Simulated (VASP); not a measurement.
# TaRu (P4/mmm) in VASP: a series of runs

Runs on TaRu. Level: PBEsol. Tasks: single point.

All numbers are computed with VASP 6.6.1; they aren't measurements. Logs are shortened: lines on timing, memory, paths and dates and some standing lists are left out, and cuts for length are marked.

## (1) The cell of the first run

Symmetry: P4/mmm, No. 123, tetragonal system. The conventional cell has a = 2.931 Å, b = 2.931 Å, c = 3.118 Å, α = 90.00°, β = 90.00°, γ = 90.00°. Within 3.4 Å of Ta (site symmetry 4/mmm) lie 8 Ru at 2.59 Å and 6 Ta at 2.93 to 3.12 Å. Ru (site symmetry 4/mmm) has 8 Ta at 2.59 Å and 6 Ru at 2.93 to 3.12 Å within 3.4 Å.

## (2) Single point, PBEsol (strain -0.040 along x and y, -0.080 along z)

File INCAR:

```
SYSTEM = TaRu
PREC = Accurate
ENCUT = 520
EDIFF = 1E-6
ISMEAR = 0
SIGMA = 0.15
LREAL = .False.
LASPH = .True.
NELM = 60
ALGO = Fast
ISIF = 2
LWAVE = .False.
LCHARG = .False.
GGA = PS
NBANDS = 20
```

File KPOINTS:

```
regular mesh
0
Gamma
  16 16 14
  0 0 0
```

File POSCAR:

```
TaRu
1.0
    2.9308800000      0.0000000000      0.0000000000
    0.0000000000      2.9308800000      0.0000000000
    0.0000000000      0.0000000000      3.1178800000
Ta Ru
1 1
Direct
    0.5000000000      0.5000000000      0.5000000000
    0.0000000000      0.0000000000      0.0000000000
```

Potentials or basis: VASP PAW PBE potentials, release 64 (Ta_pv, Ru_pv).

Run with:

```console
$ cat potpaw_PBE.64/Ta_pv/POTCAR potpaw_PBE.64/Ru_pv/POTCAR > POTCAR
$ mpirun -np 1 vasp_std > vasp.out
```

OUTCAR:

```text
SYSTEM = TaRu
   PREC = Accurate
   ENCUT = 520
   EDIFF = 1E-6
   ISMEAR = 0
   LREAL = .False.
   LASPH = .True.
   NELM = 60
   ISIF = 2
   GGA = PS

 ion  position               nearest neighbor table
   1  0.500  0.500  0.500-   2 2.59   2 2.59   2 2.59   2 2.59   2 2.59   2 2.59   2 2.59   2 2.59

   2  0.000  0.000  0.000-   1 2.59   1 2.59   1 2.59   1 2.59   1 2.59   1 2.59   1 2.59   1 2.59

  LATTYP: Found a simple tetragonal cell.
 ALAT       =     2.9308800000
 C/A-ratio  =     1.0638033628

  Lattice vectors:

 A1 = (   2.9308800000,   0.0000000000,   0.0000000000)
 A2 = (   0.0000000000,   2.9308800000,   0.0000000000)
 A3 = (   0.0000000000,   0.0000000000,   3.1178800000)

Analysis of symmetry for initial positions (statically):
=====================================================================
 Subroutine PRICEL returns:
 Original cell was already a primitive cell.

 Routine SETGRP: Setting up the symmetry group for a
 simple tetragonal supercell.

 Subroutine GETGRP returns: Found 16 space group operations
 (whereof 16 operations were pure point group operations)
 out of a pool of 16 trial point group operations.

The static configuration has the point symmetry D_4h.

Analysis of symmetry for dynamics (positions and initial velocities):
=====================================================================
 Subroutine PRICEL returns:
 Original cell was already a primitive cell.

 Routine SETGRP: Setting up the symmetry group for a
 simple tetragonal supercell.

 Subroutine GETGRP returns: Found 16 space group operations
 (whereof 16 operations were pure point group operations)
 out of a pool of 16 trial point group operations.

The dynamic configuration has the point symmetry D_4h.

 Subroutine INISYM returns: Found 16 space group operations
 (whereof 16 operations are pure point group operations),
 and found     1 'primitive' translations

----------------------------------------------------------------------------------------

                                     Primitive cell

  volume of cell :      26.7828

  direct lattice vectors                    reciprocal lattice vectors
     2.930880000  0.000000000  0.000000000     0.341194454  0.000000000  0.000000000
     0.000000000  2.930880000  0.000000000     0.000000000  0.341194454  0.000000000
     0.000000000  0.000000000  3.117880000     0.000000000  0.000000000  0.320730753

  length of vectors
     2.930880000  2.930880000  3.117880000     0.341194454  0.341194454  0.320730753

  position of ions in fractional coordinates (direct lattice)
     0.500000000  0.500000000  0.500000000
     0.000000000  0.000000000  0.000000000

  ion indices of the primitive-cell ions
   primitive index   ion index
                 1           1
                 2           2

----------------------------------------------------------------------------------------

 KPOINTS: regular mesh

Automatic generation of k-mesh.
 Grid dimensions read from file:
 generate k-points for:   16   16   14

 Generating k-lattice:

  Cartesian coordinates                     Fractional coordinates (reciprocal lattice)
     0.021324653  0.000000000  0.000000000     0.062500000  0.000000000  0.000000000
     0.000000000  0.021324653  0.000000000     0.000000000  0.062500000  0.000000000
     0.000000000  0.000000000  0.022909339     0.000000000  0.000000000  0.071428571

  Length of vectors
     0.021324653  0.021324653  0.022909339

  Shift w.r.t. Gamma in fractional coordinates (k-lattice)
     0.000000000  0.000000000  0.000000000

 Subroutine IBZKPT returns following result:
 ===========================================

 Found    360 irreducible k-points:

 Following reciprocal coordinates:
            Coordinates               Weight
  0.000000  0.000000  0.000000      1.000000
  0.062500  0.000000  0.000000      4.000000
  0.125000  0.000000  0.000000      4.000000
  0.187500  0.000000  0.000000      4.000000
  0.250000  0.000000  0.000000      4.000000
  0.312500  0.000000  0.000000      4.000000
[... 16 lines left out ...]
  0.437500  0.125000  0.000000      8.000000
  0.500000  0.125000  0.000000      4.000000
 [... further k-points ...]
   k-points           NKPTS =    360   k-points in BZ     NKDIM =    360   number of bands    NBANDS=     20
   number of dos      NEDOS =    301   number of ions     NIONS =      2
   total plane-waves  NPLWV =  13824
   dimension x,y,z NGX =    24 NGY =   24 NGZ =   24
   dimension x,y,z NGXF=    48 NGYF=   48 NGZF=   48
   ions per type =               1   1
   NGX,Y,Z   is equivalent  to a cutoff of  13.61, 13.61, 12.80 a.u.
   NGXF,Y,Z  is equivalent  to a cutoff of  27.23, 27.23, 25.59 a.u.
 SYSTEM =  TaRu
   PREC   = accura    normal or accurate (medium, high low for compatibility)
   ISTART =      0    job   : 0-new  1-cont  2-samecut
   ICHARG =      2    charge: 1-file 2-atom 10-const
   ISPIN  =      1    spin polarized calculation?
   LNONCOLLINEAR =      F non collinear calculations
   LSORBIT =      F    spin-orbit coupling
   LASPH  =      T    aspherical Exc in radial PAW
   ENCUT  =  520.0 eV  38.22 Ry    6.18 a.u.   5.45  5.45  5.80*2*pi/ulx,y,z
   NELM   =     60;   NELMIN=  2; NELMDL= -5     # of ELM steps
   EDIFF  = 0.1E-05   stopping-criterion for ELM
   LREAL  =      F    real-space projection
   EDIFFG = 0.1E-04   stopping-criterion for IOM
   NSW    =      0    number of steps for IOM
   IBRION =     -1    ionic relax: 0-MD 1-quasi-New 2-CG
   NFREE  =      0    steps in history (QN), initial steepest desc. (CG)
   ISIF   =      2    stress and relaxation
   ISYM   =      2    0-nonsym 1-usesym 2-fastsym
   POTIM  = 0.5000    time-step for ionic-motion
   TEBEG  =    0.0;   TEEND  =   0.0 temperature during run
   PSTRESS=    0.0 pullay stress
   NELECT =      25.0000    total number of electrons
   NUPDOWN=      -1.0000    fix difference up-down
   EMIN   =  10.00;   EMAX   =-10.00  energy-range for DOS
   EFERMI =   0.00;   METHOD = LEGACY
   ISMEAR =     0;   SIGMA  =   0.15  broadening in eV -4-tet -1-fermi 0-gaus
   EFERMI_NEDOS =   21; number of points for ismear=-14 and -15
   IALGO  =     68    algorithm
   IMIX   =      4    mixing-type and parameters
     AMIX     =   0.40;   BMIX     =  1.00
     AMIX_MAG =   1.60;   BMIX_MAG =  1.00
  volume/ion in A,a.u.               =      13.39        90.37
  Fermi-wavevector in a.u.,A,eV,Ry     =   1.599937  3.023443 34.828192  2.559800
  Thomas-Fermi vector in A             =   2.697152
   LORBIT       =      0    0 simple, 1 ext, 2 COOP (PROOUT), +10 PAW based schemes
   GGA     = PS    functional components
   LHFCALC =     F    Hartree Fock is set to
   AEXX    =    0.0000 exact exchange contribution
   IVDW    =     0    specifies the selected vdW correction
   LEPSILON=     F    determine dielectric tensor
   LRPA    =     F    only Hartree local field effects (RPA)
 non-spin polarized calculation
 RMM-DIIS sequential band-by-band and
 Gauss-broadening in eV      SIGMA  =   0.15
  energy-cutoff  :      520.00
  volume of cell :       26.78
 maximum number of plane-waves:       752
 NGX is ok and might be reduce to    24
   NGX = 11   NGY = 11   NGZ = 11

 number of electron      25.0000001 magnetization

 Free energy of the ion-electron system (eV)
  ---------------------------------------------------
  ext. energy  EPLUGINS =         0.00000000
  ---------------------------------------------------
  free energy    TOTEN  =       -22.65572535 eV

  energy without entropy =      -22.63637617  energy(sigma->0) =      -22.64605076

 E-fermi :  11.6791     XC(G=0): -14.3527

 val. band max:       11.6764126379   @ k =   0.3750   0.1250   0.4286
 cond. band min:      11.6813285681   @ k =   0.5000   0.5000   0.0000
 fundamental gap:      0.0049159303
 Fermi energy:        11.6791058774

 k-point     1 :       0.0000    0.0000    0.0000
  band No.  band energies     occupation
      1     -31.7652      2.00000
      2     -31.7071      2.00000
      3     -31.7071      2.00000
      4     -22.9513      2.00000
      5     -22.8224      2.00000
      6     -22.8224      2.00000
[... 12 lines left out ...]
     19      21.7888      0.00000
     20      21.7888      0.00000

 k-point     2 :       0.0625    0.0000    0.0000
  band No.  band energies     occupation
      1     -31.7630      2.00000
      2     -31.7162      2.00000
      3     -31.7054      2.00000
      4     -22.9523      2.00000
      5     -22.8533      2.00000
      6     -22.8224      2.00000
[... 12 lines left out ...]
     19      21.4680      0.00000
     20      22.2843      0.00000

 k-point     3 :       0.1250    0.0000    0.0000
  band No.  band energies     occupation
      1     -31.7568      2.00000
      2     -31.7419      2.00000
      3     -31.7004      2.00000
      4     -22.9549      2.00000
      5     -22.9406      2.00000
      6     -22.8224      2.00000
[... 12 lines left out ...]
     19      22.0990      0.00000
     20      23.4618      0.00000

 k-point     4 :       0.1875    0.0000    0.0000
  band No.  band energies     occupation
      1     -31.7800      2.00000
      2     -31.7474      2.00000
      3     -31.6929      2.00000
      4     -23.0690      2.00000
      5     -22.9589      2.00000
      6     -22.8225      2.00000
[... 12 lines left out ...]
     19      22.2488      0.00000
     20      23.6903      0.00000

 k-point     5 :       0.2500    0.0000    0.0000
  band No.  band energies     occupation
      1     -31.8248      2.00000
      2     -31.7364      2.00000
      3     -31.6840      2.00000
      4     -23.2174      2.00000
      5     -22.9636      2.00000
      6     -22.8227      2.00000
[... 12 lines left out ...]
     19      21.8064      0.00000
     20      25.3543      0.00000

 k-point     6 :       0.3125    0.0000    0.0000
  band No.  band energies     occupation
      1     -31.8692      2.00000
      2     -31.7253      2.00000
      3     -31.6752      2.00000
      4     -23.3626      2.00000
      5     -22.9684      2.00000
      6     -22.8228      2.00000
[... 12 lines left out ...]
     19      21.8063      0.00000
     20      27.0278      0.00000

 k-point     7 :       0.3750    0.0000    0.0000
  band No.  band energies     occupation
      1     -31.9066      2.00000
      2     -31.7159      2.00000
      3     -31.6677      2.00000
      4     -23.4833      2.00000
      5     -22.9725      2.00000
      6     -22.8230      2.00000
[... 12 lines left out ...]
     19      21.8061      0.00000
     20      25.1657      0.00000
[... 277 lines left out ...]
 k-point    20 :       0.2500    0.1250    0.0000
  band No.  band energies     occupation
      1     -31.8254      2.00000
      2     -31.7300      2.00000
      3     -31.7230      2.00000
      4     -23.2057      2.00000
      5     -22.9593      2.00000
      6     -22.9189      2.00000
[... 12 lines left out ...]
     19      21.8062      0.00000
     20      25.0379      0.00000

 k-point    21 :       0.3125    0.1250    0.0000
  band No.  band energies     occupation
      1     -31.8713      2.00000
      2     -31.7197      2.00000
      3     -31.7172      2.00000
      4     -23.3425      2.00000
      5     -22.9610      2.00000
      6     -22.9148      2.00000
[... 12 lines left out ...]
     19      21.8060      0.00000
     20      26.0842      0.00000

 k-point    22 :       0.3750    0.1250    0.0000
  band No.  band energies     occupation
      1     -31.9099      2.00000
      2     -31.7122      2.00000
      3     -31.7110      2.00000
      4     -23.4566      2.00000
      5     -22.9625      2.00000
      6     -22.9111      2.00000
[... 12 lines left out ...]
     19      21.8058      0.00000
     20      26.5396      0.00000

 k-point    23 :       0.4375    0.1250    0.0000
  band No.  band energies     occupation
      1     -31.9356      2.00000
      2     -31.7089      2.00000
      3     -31.7051      2.00000
      4     -23.5318      2.00000
      5     -22.9635      2.00000
      6     -22.9086      2.00000
[... 12 lines left out ...]
     19      21.8055      0.00000
     20      26.5519      0.00000

 k-point    24 :       0.5000    0.1250    0.0000
  band No.  band energies     occupation
      1     -31.9446      2.00000
      2     -31.7077      2.00000
      3     -31.7030      2.00000
      4     -23.5579      2.00000
      5     -22.9639      2.00000
      6     -22.9077      2.00000
[... 12 lines left out ...]
     19      21.8054      0.00000
     20      26.5095      0.00000

 [... further k-points ...]
[... 5 lines left out ...]
  --------------------------------------------------------------------------------------
  -------------------------------------------------------------------------------------
  Total        8.7108786      8.7108786      9.8398389      0.0000000      0.0000000      0.0000000
  in kB      521.0952004    521.0952004    588.6309584      0.0000000      0.0000000      0.0000000
  external PRESSURE =     543.6071197 kB  Pullay stress =       0.0000000 kB

 VOLUME and BASIS-vectors are now :
 -----------------------------------------------------------------------------
  energy-cutoff  :      520.00
  volume of cell :       26.78
      direct lattice vectors                 reciprocal lattice vectors
     2.930880000  0.000000000  0.000000000     0.341194454  0.000000000  0.000000000
     0.000000000  2.930880000  0.000000000     0.000000000  0.341194454  0.000000000
     0.000000000  0.000000000  3.117880000     0.000000000  0.000000000  0.320730753

 POSITION                                       TOTAL-FORCE (eV/Angst)
 -----------------------------------------------------------------------------------
      1.46544      1.46544      1.55894         0.000000      0.000000      0.000000
      0.00000      0.00000      0.00000         0.000000      0.000000      0.000000
 -----------------------------------------------------------------------------------
    total drift:                                0.000000      0.000000     -0.000000

  FREE ENERGIE OF THE ION-ELECTRON SYSTEM (eV)
  ---------------------------------------------------
  free  energy   TOTEN  =       -22.6557253519 eV

  energy  without entropy=      -22.6363761661  energy(sigma->0) =      -22.64605076
```

Run time: 3.4 min. Hardware: 1 thread of Intel Xeon 8259CL, shared host; peak memory 0.3 GiB.

Results:

```
Free energy            : -22.6557 eV
Pressure               : 54.4 GPa
Band gap on the k mesh : zero (an odd number of electrons rules out a gap without spin polarisation)
```

Stress tensor (GPa, compression positive):
```
52.11  0.00  0.00
 0.00 52.11  0.00
 0.00  0.00 58.86
```

Caveat: the cell differs from its parent crystal (strain -0.040 along x and y, -0.080 along z); the stress differs along the axes, from 52 to 59 GPa; the PAW data sets were made with another functional, which shifts forces and pressure a little; spin-orbit coupling is left out, which moves the levels of the heavy elements.

## (3) Single point, PBEsol (strain +0.000 along x and y, -0.080 along z)

INCAR is that of step 2.

File KPOINTS:

```
Automatic mesh
0
Gamma
  16 16 14
  0 0 0
```

File POSCAR:

```
TaRu
1.0
    3.0530000000      0.0000000000      0.0000000000
    0.0000000000      3.0530000000      0.0000000000
    0.0000000000      0.0000000000      3.1178800000
Ta Ru
1 1
Direct
    0.5000000000      0.5000000000      0.5000000000
    0.0000000000      0.0000000000      0.0000000000
```

Potentials or basis: VASP PAW PBE potentials, release 64 (Ta_pv, Ru_pv).

Run with:

```console
$ cat potpaw_PBE.64/Ta_pv/POTCAR potpaw_PBE.64/Ru_pv/POTCAR > POTCAR
$ mpirun -np 1 vasp_std > vasp.out
```

It took 3.8 min on 1 thread of Intel Xeon 8259CL, shared host; peak memory 0.31 GiB.

Results (log left out):

| Quantity | Value |
| --- | --- |
| Free energy | -23.1379 eV |
| Pressure | 19.9 GPa |
| Band gap on the k mesh | zero (an odd number of electrons rules out a gap without spin polarisation) |

Stress tensor (GPa, compression positive):
```
18.33  0.00  0.00
 0.00 18.33  0.00
 0.00  0.00 23.16
```

Levels at points of the mesh, in eV from the Fermi level:
| k point | band 9 | band 10 | band 11 | band 12 | band 13 | band 14 | band 15 | band 16 |
| --- | --- | --- | --- | --- | --- | --- | --- | --- |
| (0.00, 0.00, 0.00) | -6.73 | -2.76 | -2.76 | -2.55 | 0.91 | 1.26 | 4.60 | 4.63 |
| (0.50, 0.00, 0.00) | -4.46 | -2.80 | -2.75 | -2.63 | -1.59 | -0.31 | -0.05 | 1.17 |
| (0.50, 0.50, 0.00) | -4.81 | -4.81 | -0.31 | 0.34 | 0.89 | 0.89 | 2.07 | 4.77 |
| (0.00, 0.00, 0.50) | -4.55 | -2.91 | -2.57 | -2.57 | -1.51 | 0.03 | 0.03 | 0.81 |
| (0.50, 0.00, 0.50) | -4.56 | -4.55 | -0.46 | 0.09 | 0.70 | 0.74 | 1.67 | 4.55 |
| (0.50, 0.50, 0.50) | -4.06 | -3.41 | -3.26 | -3.26 | -0.35 | -0.22 | 4.69 | 4.96 |

Caveat: the cell differs from its parent crystal (strain +0.000 along x and y, -0.080 along z); the cell stands under pressure; the PAW data sets were made with another functional, which shifts forces and pressure a little; spin-orbit coupling is left out, which moves the levels of the heavy elements.
